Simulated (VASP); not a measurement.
# CsCu2I3: the band gap up a ladder of functionals, part 2 of 6

Which functional reproduces the measured band gap of CsCu2I3, and what does it cost? The start is a cell from a database of measured crystal structures.

VASP 6.6.1, plane waves and PAW; the level of theory is named at each step.

Still holding for the runs below: Spin-orbit coupling is off here; with elements this heavy it splits and shifts levels by tenths of an eV or more.

So far, least gap on mesh and path (eV): step 2 (bands, level LDA, k 2×2×3) 1.80.

## Step 3: Bands with PBEsol, k 2×2×3

This step: PBEsol; plane waves and PAW (Cs_sv, Cu, I) (VASP 6.6.1).

PBEsol restores the gradient expansion of exchange and is tuned for the cells of solids.

INCAR

```
SYSTEM = CsCu2I3
PREC = Accurate
ENCUT = 400
EDIFF = 1E-06
NELM = 100
ISMEAR = 0
SIGMA = 0.02
LREAL = .FALSE.
ALGO = Normal
GGA = PS
NBANDS = 80
LASPH = .TRUE.
LORBIT = 11
LWAVE = .FALSE.
LCHARG = .FALSE.
NCORE = 8
```

POSCAR

```
CsCu2I3
1.0
    5.2739500000     -6.5862500000      0.0000000000
    5.2739500000      6.5862500000      0.0000000000
    0.0000000000      0.0000000000      6.0971800000
Cs Cu I
2 4 6
Direct
    0.3278000000      0.6722000000      0.2500000000
    0.6722000000      0.3278000000      0.7500000000
    0.8510000000      0.8510000000      0.0000000000
    0.1490000000      0.1490000000      0.5000000000
    0.1490000000      0.1490000000      0.0000000000
    0.8510000000      0.8510000000      0.5000000000
    0.8796000000      0.1204000000      0.2500000000
    0.1204000000      0.8796000000      0.7500000000
    0.8360000000      0.5980000000      0.2500000000
    0.1640000000      0.4020000000      0.7500000000
    0.5980000000      0.8360000000      0.7500000000
    0.4020000000      0.1640000000      0.2500000000
```

KPOINTS

```
Automatic mesh
0
Gamma
2 2 3
0 0 0
```

KPOINTS_OPT

```
Line mode
12
Line-mode
Reciprocal
  0.00000000   0.00000000   0.00000000 GAMMA
  0.41030077   0.41030077   0.00000000 X

  0.41030077   0.41030077   0.00000000 X
  0.00000000   0.50000000   0.00000000 S

  0.00000000   0.50000000   0.00000000 S
  0.00000000   0.50000000   0.50000000 R

  0.00000000   0.50000000   0.50000000 R
  0.41030077   0.41030077   0.50000000 A

  0.41030077   0.41030077   0.50000000 A
  0.00000000   0.00000000   0.50000000 Z

  0.00000000   0.00000000   0.50000000 Z
  0.00000000   0.00000000   0.00000000 GAMMA

  0.00000000   0.00000000   0.00000000 GAMMA
 -0.50000000   0.50000000   0.00000000 Y

 -0.50000000   0.50000000   0.00000000 Y
 -0.41030077   0.58969923   0.00000000 X1

 -0.41030077   0.58969923   0.00000000 X1
 -0.41030077   0.58969923   0.50000000 A1

 -0.41030077   0.58969923   0.50000000 A1
 -0.50000000   0.50000000   0.50000000 T

 -0.50000000   0.50000000   0.50000000 T
 -0.50000000   0.50000000   0.00000000 Y

  0.00000000   0.00000000   0.50000000 Z
 -0.50000000   0.50000000   0.50000000 T
```

PAW data sets: Cs_sv, Cu and I (PBE family, release 64).

Run with:

```bash
> mpirun -np 8 vasp_std
```

Output:

```text
[banner, memory and clock lines left out]
running    8 mpi-ranks, on    1 nodes
 distrk:  each k-point on    8 cores,    1 groups
 distr:  one band on    8 cores,    1 groups

 POSCAR found type information on POSCAR CsCuI
 POSCAR found :  3 types and      12 ions
 [... a notice as in an earlier step ...]

 [... a notice as in an earlier step ...]

 LDA part: xc-table for (Slater+PW92), standard interpolation
 POSCAR, INCAR and KPOINTS ok, starting setup
 FFT: planning ... GRIDC
 FFT: planning ... GRID_SOFT
 FFT: planning ... GRID
 WAVECAR not read
 entering main loop
       N       E                     dE             d eps       ncg     rms          rms(c)
DAV:   1     0.857053387394E+03    0.85705E+03   -0.32469E+04   960   0.998E+02
DAV:   2     0.868930123860E+02   -0.77016E+03   -0.71713E+03   992   0.266E+02
DAV:   3    -0.294383500086E+02   -0.11633E+03   -0.11252E+03  1216   0.125E+02
DAV:   4    -0.380672716423E+02   -0.86289E+01   -0.85781E+01  1400   0.354E+01
DAV:   5    -0.383929568963E+02   -0.32569E+00   -0.32526E+00  1368   0.654E+00    0.124E+01
DAV:   6    -0.378978306139E+02    0.49513E+00   -0.23822E+01  1328   0.549E+01    0.896E+00
DAV:   7    -0.367558454045E+02    0.11420E+01   -0.58675E+00  1352   0.398E+01    0.458E+00
DAV:   8    -0.368567746859E+02   -0.10093E+00   -0.13721E+00  1648   0.101E+01    0.207E+00
DAV:   9    -0.367917431930E+02    0.65031E-01   -0.28108E-01  1432   0.674E+00    0.131E+00
DAV:  10    -0.367934877578E+02   -0.17446E-02   -0.15287E-02  1240   0.457E-01    0.116E+00
DAV:  11    -0.367922608445E+02    0.12269E-02   -0.59928E-03  1384   0.670E-01    0.626E-01
DAV:  12    -0.367921460626E+02    0.11478E-03   -0.32889E-03  1424   0.161E-01    0.373E-01
DAV:  13    -0.367919762221E+02    0.16984E-03   -0.15855E-04  1488   0.738E-02    0.371E-01
DAV:  14    -0.367918762378E+02    0.99984E-04   -0.30621E-05  1528   0.357E-02    0.337E-01
DAV:  15    -0.367909497775E+02    0.92646E-03   -0.35452E-03  1520   0.965E-01    0.100E-01
DAV:  16    -0.367913877519E+02   -0.43797E-03   -0.28647E-03  1544   0.263E-01    0.286E-01
DAV:  17    -0.367912126936E+02    0.17506E-03   -0.23986E-04  1488   0.168E-01    0.232E-01
DAV:  18    -0.367911946301E+02    0.18063E-04   -0.48571E-05  1448   0.243E-02    0.196E-01
DAV:  19    -0.367910452051E+02    0.14943E-03   -0.36307E-04  1544   0.308E-01    0.618E-02
DAV:  20    -0.367910690721E+02   -0.23867E-04   -0.25375E-04  1416   0.520E-02    0.101E-01
DAV:  21    -0.367910629550E+02    0.61171E-05   -0.11486E-05  1432   0.432E-02    0.675E-02
DAV:  22    -0.367910619465E+02    0.10085E-05   -0.48506E-06   960   0.120E-02    0.470E-02
DAV:  23    -0.367910614229E+02    0.52357E-06   -0.35971E-06   832   0.746E-03
   1 F= -.36791061E+02 E0= -.36791061E+02  d E =-.199690E-11
 Start KPOINTS_OPT (optional k-point list driver)
k-point batch [1-6\144]
       N       E                     dE             ncg
DAV:   1     0.413027110230E+04    0.20807E+04      960
DAV:   2    -0.432955424626E+03   -0.45632E+04     1008
DAV:   3    -0.115813615710E+04   -0.72518E+03     1256
DAV:   4    -0.120905567026E+04   -0.50920E+02     1352
DAV:   5    -0.121105829106E+04   -0.20026E+01     1280
DAV:   6    -0.121119736355E+04   -0.13907E+00     1456
DAV:   7    -0.121120031753E+04   -0.29540E-02     1416
DAV:   8    -0.121120035442E+04   -0.36888E-04     1400
DAV:   9    -0.121120035604E+04   -0.16220E-05      864
DAV:  10    -0.121120035613E+04   -0.90187E-07      672
[...]
k-point batch [139-144\144]
       N       E                     dE             ncg
DAV:   1     0.412635107986E+04   -0.73842E+04      960
DAV:   2    -0.442911642864E+03   -0.45693E+04     1008
DAV:   3    -0.116478599849E+04   -0.72187E+03     1200
DAV:   4    -0.121810097440E+04   -0.53315E+02     1344
DAV:   5    -0.122036427012E+04   -0.22633E+01     1336
DAV:   6    -0.122051424630E+04   -0.14998E+00     1432
DAV:   7    -0.122051978057E+04   -0.55343E-02     1552
DAV:   8    -0.122051981628E+04   -0.35711E-04     1360
DAV:   9    -0.122051981806E+04   -0.17741E-05      984
DAV:  10    -0.122051981819E+04   -0.13068E-06      832
```

Elapsed: 2.9 min, on 8 MPI ranks of Intel Xeon 6975P-C (Granite Rapids), shared host; peak memory 1.7 GiB; 20 min of CPU time.

From OUTCAR (step 3):

```text
 Found      6 irreducible k-points:

   NELECT =     104.0000    total number of electrons

 E-fermi :   2.9984

 k-point     1 :       0.0000    0.0000    0.0000
  band No.  band energies     occupation
    ...
     48       2.1820      2.00000
     49       2.2412      2.00000
     50       2.6978      2.00000
     51       2.7198      2.00000
     52       2.9090      2.00000
     53       4.7804      0.00000
     54       5.8248      0.00000
     55       5.9152      0.00000
     56       5.9253      0.00000
     57       6.0723      0.00000
    ...

 k-point     2 :       0.5000    0.0000    0.0000
  band No.  band energies     occupation
    ...
     48       2.1430      2.00000
     49       2.2561      2.00000
     50       2.4083      2.00000
     51       2.6528      2.00000
     52       2.7952      2.00000
     53       5.8150      0.00000
     54       6.0607      0.00000
     55       6.1394      0.00000
     56       6.1693      0.00000
     57       6.5781      0.00000
    ...

  Total       -3.6865930     -2.8014088     -4.5790884      0.0000000      0.0000000      0.0000000
  in kB      -13.9444872    -10.5962899    -17.3203386      0.0000000      0.0000000      0.0000000
  external PRESSURE =     -13.9537053 kB  Pullay stress =       0.0000000 kB

 POSITION                                       TOTAL-FORCE (eV/Angst)
 -----------------------------------------------------------------------------------
      5.27395      2.26830      1.52429        -0.000000      0.015305      0.000000
      5.27395     -2.26830      4.57288        -0.000000     -0.015305     -0.000000
      8.97626      0.00000      0.00000         0.126462      0.000000      0.000000
      1.57164      0.00000      3.04859        -0.126462      0.000000     -0.000000
      1.57164      0.00000      0.00000        -0.126462      0.000000     -0.000000
      8.97626      0.00000      3.04859         0.126462      0.000000     -0.000000
      5.27395     -5.00028      1.52429        -0.000000     -0.383261      0.000000
      5.27395      5.00028      4.57288        -0.000000      0.383261     -0.000000
      7.56284     -1.56753      1.52429         0.166953      0.130158     -0.000000
      2.98506      1.56753      4.57288        -0.166953     -0.130158     -0.000000
      7.56284      1.56753      4.57288         0.166953     -0.130158      0.000000
      2.98506     -1.56753      1.52429        -0.166953      0.130158     -0.000000
 -----------------------------------------------------------------------------------
    total drift:                               -0.000000     -0.000000     -0.000000

  FREE ENERGIE OF THE ION-ELECTRON SYSTEM (eV)
  ---------------------------------------------------
  free  energy   TOTEN  =       -36.7910614229 eV

  energy  without entropy=      -36.7910614229  energy(sigma->0) =      -36.79106142

 total charge
# of ion       s       p       d       tot
------------------------------------------
    1        1.850   4.691   0.025   6.566
    2        1.850   4.691   0.025   6.566
    3        0.312   0.262   9.329   9.903
    4        0.312   0.262   9.329   9.903
    5        0.312   0.262   9.329   9.903
    6        0.312   0.262   9.329   9.903
    7        1.499   2.742   0.044   4.285
    8        1.499   2.742   0.044   4.285
    9        1.495   2.787   0.027   4.309
   10        1.495   2.787   0.027   4.309
   11        1.495   2.787   0.027   4.309
   12        1.495   2.787   0.027   4.309
--------------------------------------------------
tot         13.925  27.061  37.563  78.549

[... 9 parts as in an earlier step ...]

[... 5 further parts left out ...]
```

The PAW data sets were made with PBE, which is usual practice but a small mismatch for other functionals.

Numbers from this step:

| Property | Result |
| --- | --- |
| SCF cycles | 23 |
| free energy (TOTEN) | -36.79 eV |
| Fermi energy | 2.998 eV |
| pressure | -1.395 GPa |
| least gap on mesh and path | 1.871 eV |
| least direct gap on mesh and path | 1.871 eV |

Electronic bands along the path, in eV, zero at the valence-band top; v1 is the highest filled band, c1 the lowest empty one:

| point | v4 | v3 | v2 | v1 | c1 | c2 | c3 | c4 |
| --- | --- | --- | --- | --- | --- | --- | --- | --- |
| Γ | -0.67 | -0.21 | -0.19 | 0.00 | 1.87 | 2.92 | 3.01 | 3.02 |
| 0.55 of the way | -0.60 | -0.39 | -0.28 | -0.25 | 2.73 | 3.05 | 3.24 | 3.38 |
| X | -0.74 | -0.64 | -0.26 | -0.22 | 3.07 | 3.31 | 3.41 | 3.65 |
| 0.45 of the way | -0.72 | -0.55 | -0.25 | -0.22 | 3.12 | 3.15 | 3.36 | 3.49 |
| S | -0.65 | -0.50 | -0.26 | -0.11 | 2.91 | 3.15 | 3.23 | 3.26 |
| 0.55 of the way | -0.52 | -0.51 | -0.23 | -0.19 | 2.69 | 3.10 | 3.22 | 3.44 |
| R | -0.41 | -0.41 | -0.37 | -0.37 | 3.03 | 3.03 | 3.49 | 3.49 |
| 0.45 of the way | -0.47 | -0.47 | -0.35 | -0.35 | 3.26 | 3.26 | 3.53 | 3.53 |
| A | -0.47 | -0.47 | -0.32 | -0.32 | 3.63 | 3.63 | 3.70 | 3.70 |
| 0.55 of the way | -0.45 | -0.45 | -0.38 | -0.38 | 2.93 | 2.93 | 3.11 | 3.11 |
| Z | -0.40 | -0.40 | -0.36 | -0.36 | 2.61 | 2.61 | 2.87 | 2.87 |
| 0.45 of the way | -0.56 | -0.42 | -0.27 | -0.13 | 2.60 | 2.77 | 3.09 | 3.17 |
| Γ | -0.67 | -0.21 | -0.19 | 0.00 | 1.87 | 2.92 | 3.01 | 3.02 |
| 0.45 of the way | -0.69 | -0.51 | -0.20 | -0.10 | 2.48 | 3.03 | 3.18 | 3.25 |
| Y | -0.74 | -0.73 | -0.25 | -0.21 | 3.06 | 3.29 | 3.44 | 3.55 |
| 0.45 of the way | -0.74 | -0.70 | -0.25 | -0.21 | 3.06 | 3.30 | 3.43 | 3.57 |
| X1 | -0.74 | -0.64 | -0.26 | -0.22 | 3.07 | 3.31 | 3.41 | 3.65 |
| 0.45 of the way | -0.69 | -0.62 | -0.32 | -0.21 | 3.24 | 3.37 | 3.52 | 3.93 |
| A1 | -0.47 | -0.47 | -0.32 | -0.32 | 3.63 | 3.63 | 3.70 | 3.70 |
| 0.45 of the way | -0.46 | -0.46 | -0.32 | -0.32 | 3.66 | 3.66 | 3.80 | 3.80 |
| T | -0.46 | -0.46 | -0.32 | -0.32 | 3.67 | 3.67 | 3.87 | 3.87 |
| 0.55 of the way | -0.70 | -0.66 | -0.32 | -0.21 | 3.40 | 3.44 | 3.51 | 3.99 |
| Y | -0.74 | -0.73 | -0.25 | -0.21 | 3.06 | 3.29 | 3.44 | 3.55 |
| jump to Z | -0.40 | -0.40 | -0.36 | -0.36 | 2.61 | 2.61 | 2.87 | 2.87 |
| 0.45 of the way | -0.41 | -0.41 | -0.40 | -0.40 | 3.04 | 3.04 | 3.29 | 3.29 |
| T | -0.46 | -0.46 | -0.32 | -0.32 | 3.67 | 3.67 | 3.87 | 3.87 |

Of the projections kept (Cs, Cu, I), the largest for each band there; the rest of the weight can lie on other orbitals:

```
point       v4       v3       v2       v1       c1       c2       c3       c4
    Γ  Cu 0.73  Cu 0.61  Cu 0.67  Cu 0.65   I 0.59  Cu 0.50  Cu 0.67  Cu 0.58
    X  Cu 0.82  Cu 0.75  Cu 0.71  Cu 0.70  Cu 0.70   I 0.66  Cu 0.58   I 0.52
    S  Cu 0.79  Cu 0.71  Cu 0.71  Cu 0.67   I 0.62  Cu 0.53  Cu 0.58  Cu 0.69
    R  Cu 0.78  Cu 0.78  Cu 0.76  Cu 0.76  Cu 0.52  Cu 0.52  Cu 0.51  Cu 0.51
    A  Cu 0.76  Cu 0.76  Cu 0.76  Cu 0.76  Cu 0.52  Cu 0.52  Cu 0.48  Cu 0.48
    Z  Cu 0.77  Cu 0.77  Cu 0.76  Cu 0.76  Cu 0.49  Cu 0.49  Cu 0.55  Cu 0.55
```

Force by atom:

```
atom  x (eV/Å)  y (eV/Å)  z (eV/Å)   size
 Cs1     0.000     0.015     0.000  0.015
 Cs2     0.000    -0.015     0.000  0.015
 Cu3     0.126     0.000     0.000  0.126
 Cu4    -0.126     0.000     0.000  0.126
 Cu5    -0.126     0.000     0.000  0.126
 Cu6     0.126     0.000     0.000  0.126
  I7     0.000    -0.383     0.000  0.383
  I8     0.000     0.383     0.000  0.383
  I9     0.167     0.130     0.000  0.212
 I10    -0.167    -0.130     0.000  0.212
 I11     0.167    -0.130     0.000  0.212
 I12    -0.167     0.130     0.000  0.212
```

The gap is 1.87 eV, direct at Γ. Against LDA that is +0.07 eV; this run took 0.66 times the core time.

(Part 2 of 6 ends here.)

[Lines on the potential files, build, host, timing and source positions are cut from VASP's logs without a mark.]

[Logs are printed without paths, hosts, clocks, repeated set-up lines and the standing remarks that a program may print on its own settings, such as how far it seeks lower states.]

[Hosts, paths, dates, database ids (printed as entryN), source tags and the programs' standing remarks are cut or masked in the printed files.]

[A measured line is paired with the nearest computed mode of its activity, which favours agreement.]

[In band tables of VASP the shares of atoms and orbitals are scaled to a sum of 1 inside the atoms' spheres.]
